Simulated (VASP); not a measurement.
# GeRh: structure and properties in VASP, part 2 of 2

Wanted: the relaxed cell of GeRh and its properties. The start is a computed cell from the Materials Project.

VASP 6.6.1; r2SCAN with rVV10; plane waves and PAW (Ge_d, Rh_pv).

So far. Step 12 (Volume scan with r2SCAN + rVV10 (run 6)): The run ends at a pressure of -7.46 GPa, with forces up to 0.25 eV/Å.

## 13. Volume scan with r2SCAN + rVV10 (run 7)

A prediction first. A parabola through the 6 pressures of evenly scaled cells so far, P = -0.11 -209.0 t +564 t² GPa with t = ln(V/V₁) and V₁ the volume at scale 1, gives -10.38 GPa at t = +0.0583.

INCAR

```
SYSTEM = GeRh
PREC = Accurate
ENCUT = 410
EDIFF = 1E-06
NELM = 100
ISMEAR = 0
SIGMA = 0.05
LREAL = .FALSE.
ALGO = Normal
METAGGA = R2SCAN
LUSE_VDW = .TRUE.
IVDW_NL = 2
BPARAM = 11.95
CPARAM = 0.0093
LASPH = .TRUE.
NBANDS = 71
LORBIT = 11
LWAVE = .FALSE.
LCHARG = .FALSE.
KPAR = 4
ISIF = 2
```

POSCAR

```
GeRh
1.0
    4.9597831860      0.0000000000      0.0000000000
    0.0000000000      4.9597831860      0.0000000000
    0.0000000000      0.0000000000      4.9597831860
Ge Rh
4 4
Direct
    0.1636097981      0.3363902019      0.6636097981
    0.3363902019      0.6636097981      0.1636097981
    0.6636097981      0.1636097981      0.3363902019
    0.8363902019      0.8363902019      0.8363902019
    0.8752009969      0.6247990031      0.3752009969
    0.6247990031      0.3752009969      0.8752009969
    0.3752009969      0.8752009969      0.6247990031
    0.1247990031      0.1247990031      0.1247990031
```

KPOINTS

```
Automatic mesh
0
Gamma
5 5 5
0 0 0
```

PAW data sets: Ge_d and Rh_pv (PBE family, release 64).

The run is started by

```bash
$ mpirun -np 4 vasp_std
```

It took 2.5 min on 4 MPI ranks of Intel Xeon Platinum 8488C (Sapphire Rapids), shared host; peak memory 1.7 GiB.

The pressure falls from -7.46 to -10.54 GPa. The parabola predicted -10.38 GPa, +0.16 GPa off.

## 14. Comparing the runs

Times are for 4 MPI ranks of Intel Xeon Platinum 8488C (Sapphire Rapids), shared host. The runs compared:

```csv
no.,volume scale,energy above the lowest point (meV/atom),pressure (GPa),time,memory (GiB)
1,0.94,42.13,15.03,1.9 min,1.4
2,0.96,18.89,9.268,86 s,1.4
3,0.98,5.14,4.369,2 min,1.4
4,1,0,-0.07852,2 min,1.4
5,1.02,2.46,-4.021,1.9 min,1.4
6,1.04,11.38,-7.460,2.5 min,1.7
7,1.06,26.25,-10.54,2.5 min,1.7
```

## 15. Fit for r2SCAN + rVV10

This step: Birch-Murnaghan fit, r2SCAN with rVV10; plane waves and PAW (VASP 6.6.1).

No new run; the numbers come from the runs before.

This step gave:

* pressure derivative of the bulk modulus: 5.268
* r.m.s. error of the fit: 3.65e-5 eV/atom
* minimum inside the sampled range: yes
* bulk modulus: 205.3 GPa
* equilibrium volume of the fit: 14.44 Å³/atom

Energy above the fitted minimum against volume:

```csv
volume (Å³/atom),energy above the fitted minimum (eV/atom)
13.524,0.0422
13.812,0.0190
14.100,0.00521
14.388,7.1e-5
14.675,0.00253
14.963,0.0114
15.251,0.0263
```

The fitted volume lies +0.33 % from the relaxed one. At a finite cutoff and mesh the minimum of the energy and the zero of the stress don't quite coincide, and the relaxation stops at a threshold. The atoms bear forces along the scan, since they were held; freeing them would lower the modulus.

## 16. Vibrations at Γ (r2SCAN + rVV10)

This step: r2SCAN with rVV10; plane waves and PAW (Ge_d, Rh_pv) (VASP 6.6.1).

Zone-centre modes test whether the atoms sit at a minimum within this cell. IBRION = 6 takes the force constants from differences of forces between displaced cells, so the forces must be tight.

INCAR, as its differences from that of step 13:

```diff
@@ -3,6 +3,6 @@
 ENCUT = 410
-EDIFF = 1E-06
+EDIFF = 1E-08
 NELM = 100
-ISMEAR = 0
-SIGMA = 0.05
+ISMEAR = 1
+SIGMA = 0.2
 LREAL = .FALSE.
@@ -20,2 +20,6 @@
 KPAR = 4
+IBRION = 6
+NFREE = 2
+POTIM = 0.015
 ISIF = 2
+NSW = 1
```

POSCAR, as its differences from that of step 13:

```diff
@@ -2,5 +2,5 @@
 1.0
-    4.9597831860      0.0000000000      0.0000000000
-    0.0000000000      4.9597831860      0.0000000000
-    0.0000000000      0.0000000000      4.9597831860
+    4.8643789848      0.0000000000      0.0000000000
+    0.0000000000      4.8643789848      0.0000000000
+    0.0000000000      0.0000000000      4.8643789848
 Ge Rh
```

KPOINTS

```
Automatic mesh
0
Gamma
6 6 6
0 0 0
```

The run is started by

```bash
$ mpirun -np 4 vasp_std
```

Elapsed: 24 min, on 4 MPI ranks; peak memory 3.4 GiB; 1.6 h of CPU time.

The last energy, forces, stress and levels in OUTCAR belong to the last displaced cell, not to the cell of POSCAR.

This step gave:

```
irreducible k-points      : 24
pressure of the cell      : -0.1255 GPa
largest force of the cell : 0.008083 eV/Å
```

The modes at Γ (shares of kinetic energy by element, %):

```csv
mode,frequency (cm⁻¹),symmetry,Ge %,Rh %
1,-1.2,acoustic,41,59
2,-1.2,acoustic,41,59
3,-1.2,acoustic,41,59
4,89.1,A,5,95
5,116.2,E,66,34
6,116.2,E,66,34
7,128.9,T,53,47
8,128.9,T,53,47
9,128.9,T,53,47
10,164.0,T,54,46
11,164.0,T,54,46
12,164.0,T,54,46
13,188.8,T,43,57
14,188.8,T,43,57
15,188.8,T,43,57
16,199.3,E,34,66
17,199.3,E,34,66
18,208.6,T,32,68
19,208.6,T,32,68
20,208.6,T,32,68
21,241.6,A,95,5
22,284.6,T,76,24
23,284.6,T,76,24
24,284.6,T,76,24
```

Displacements in mode 4 (89.1 cm⁻¹), the largest set to 1:
```
Ge1  0.27 -0.27  0.27
Ge2 -0.27  0.27  0.27
Ge3  0.27  0.27 -0.27
Ge4 -0.27 -0.27 -0.27
Rh5  1.00 -1.00  1.00
Rh6 -1.00  1.00  1.00
Rh7  1.00  1.00 -1.00
Rh8 -1.00 -1.00 -1.00
```

Displacements in mode 23 (284.6 cm⁻¹), the largest set to 1:
```
Ge1 -0.01  0.03 -0.23
Ge2 -0.91  1.00  0.93
Ge3 -0.64 -0.81  0.68
Ge4  0.26  0.16  0.02
Rh5  0.37  0.24 -0.05
Rh6  0.21 -0.23 -0.44
Rh7  0.08  0.09 -0.49
Rh8  0.24 -0.38  0.00
```

The three acoustic modes lie within 1.2 cm⁻¹ of zero, and all others are real. By the characters of their eigenvectors the optical modes sort into (cm⁻¹) Raman active: A 89, E 116, T 129, T 164, T 189, E 199, T 209, A 242, T 285; infrared active: T 129, T 164, T 189, T 209, T 285.

## 17. Summary of results

```json
{
  "relaxed volume": "14.39 Å³/atom",
  "relaxed conventional cell a, b, c": "4.864, 4.864, 4.864 Å",
  "space group after relaxing, within 0.02 Å": "P2_13 (No. 198)",
  "band gap": "none, a metal",
  "DOS at the Fermi level": "0.576 states/eV/cell",
  "bulk modulus from the fit": "205 GPa",
  "volume from the fit": "14.4 Å³/atom",
  "highest zone-centre mode": "285 cm⁻¹"
}
```

In words: With r2SCAN + rVV10, GeRh relaxes to 14.39 Å³/atom in space group P2_13 (held by the symmetry of the run), comes out as a metal and has a bulk modulus of 205 GPa at fixed shape and positions, an upper bound. Band structure (r2SCAN + rVV10): Of the bands kept, 4 cross the Fermi level on this path. Vibrations at Γ (r2SCAN + rVV10): The highest mode in this list at Γ, 284.6 cm⁻¹, is mostly motion of Ge (76 % of the kinetic energy). Spin-orbit coupling is left out; it would split some degenerate bands. The k-sampling is coarse for a metal, so the Fermi level, pressures and the shape of the cell carry errors. Modes at Γ alone can't show that the crystal is stable at other wave vectors. No search among competing phases was made, and a listed structure need not be the one stable at ambient conditions. All values are for a static lattice at zero temperature.

[Lines on the potential files, build, host, timing and source positions are cut from VASP's logs without a mark.]

[Logs are printed without paths, hosts, clocks, repeated set-up lines and the standing remarks that a program may print on its own settings, such as how far it seeks lower states.]

[Hosts, paths, dates, database ids (printed as entryN), source tags and the programs' standing remarks are cut or masked in the printed files.]

[A measured line is paired with the nearest computed mode of its activity, which favours agreement.]

[In band tables of VASP the shares of atoms and orbitals are scaled to a sum of 1 inside the atoms' spheres.]
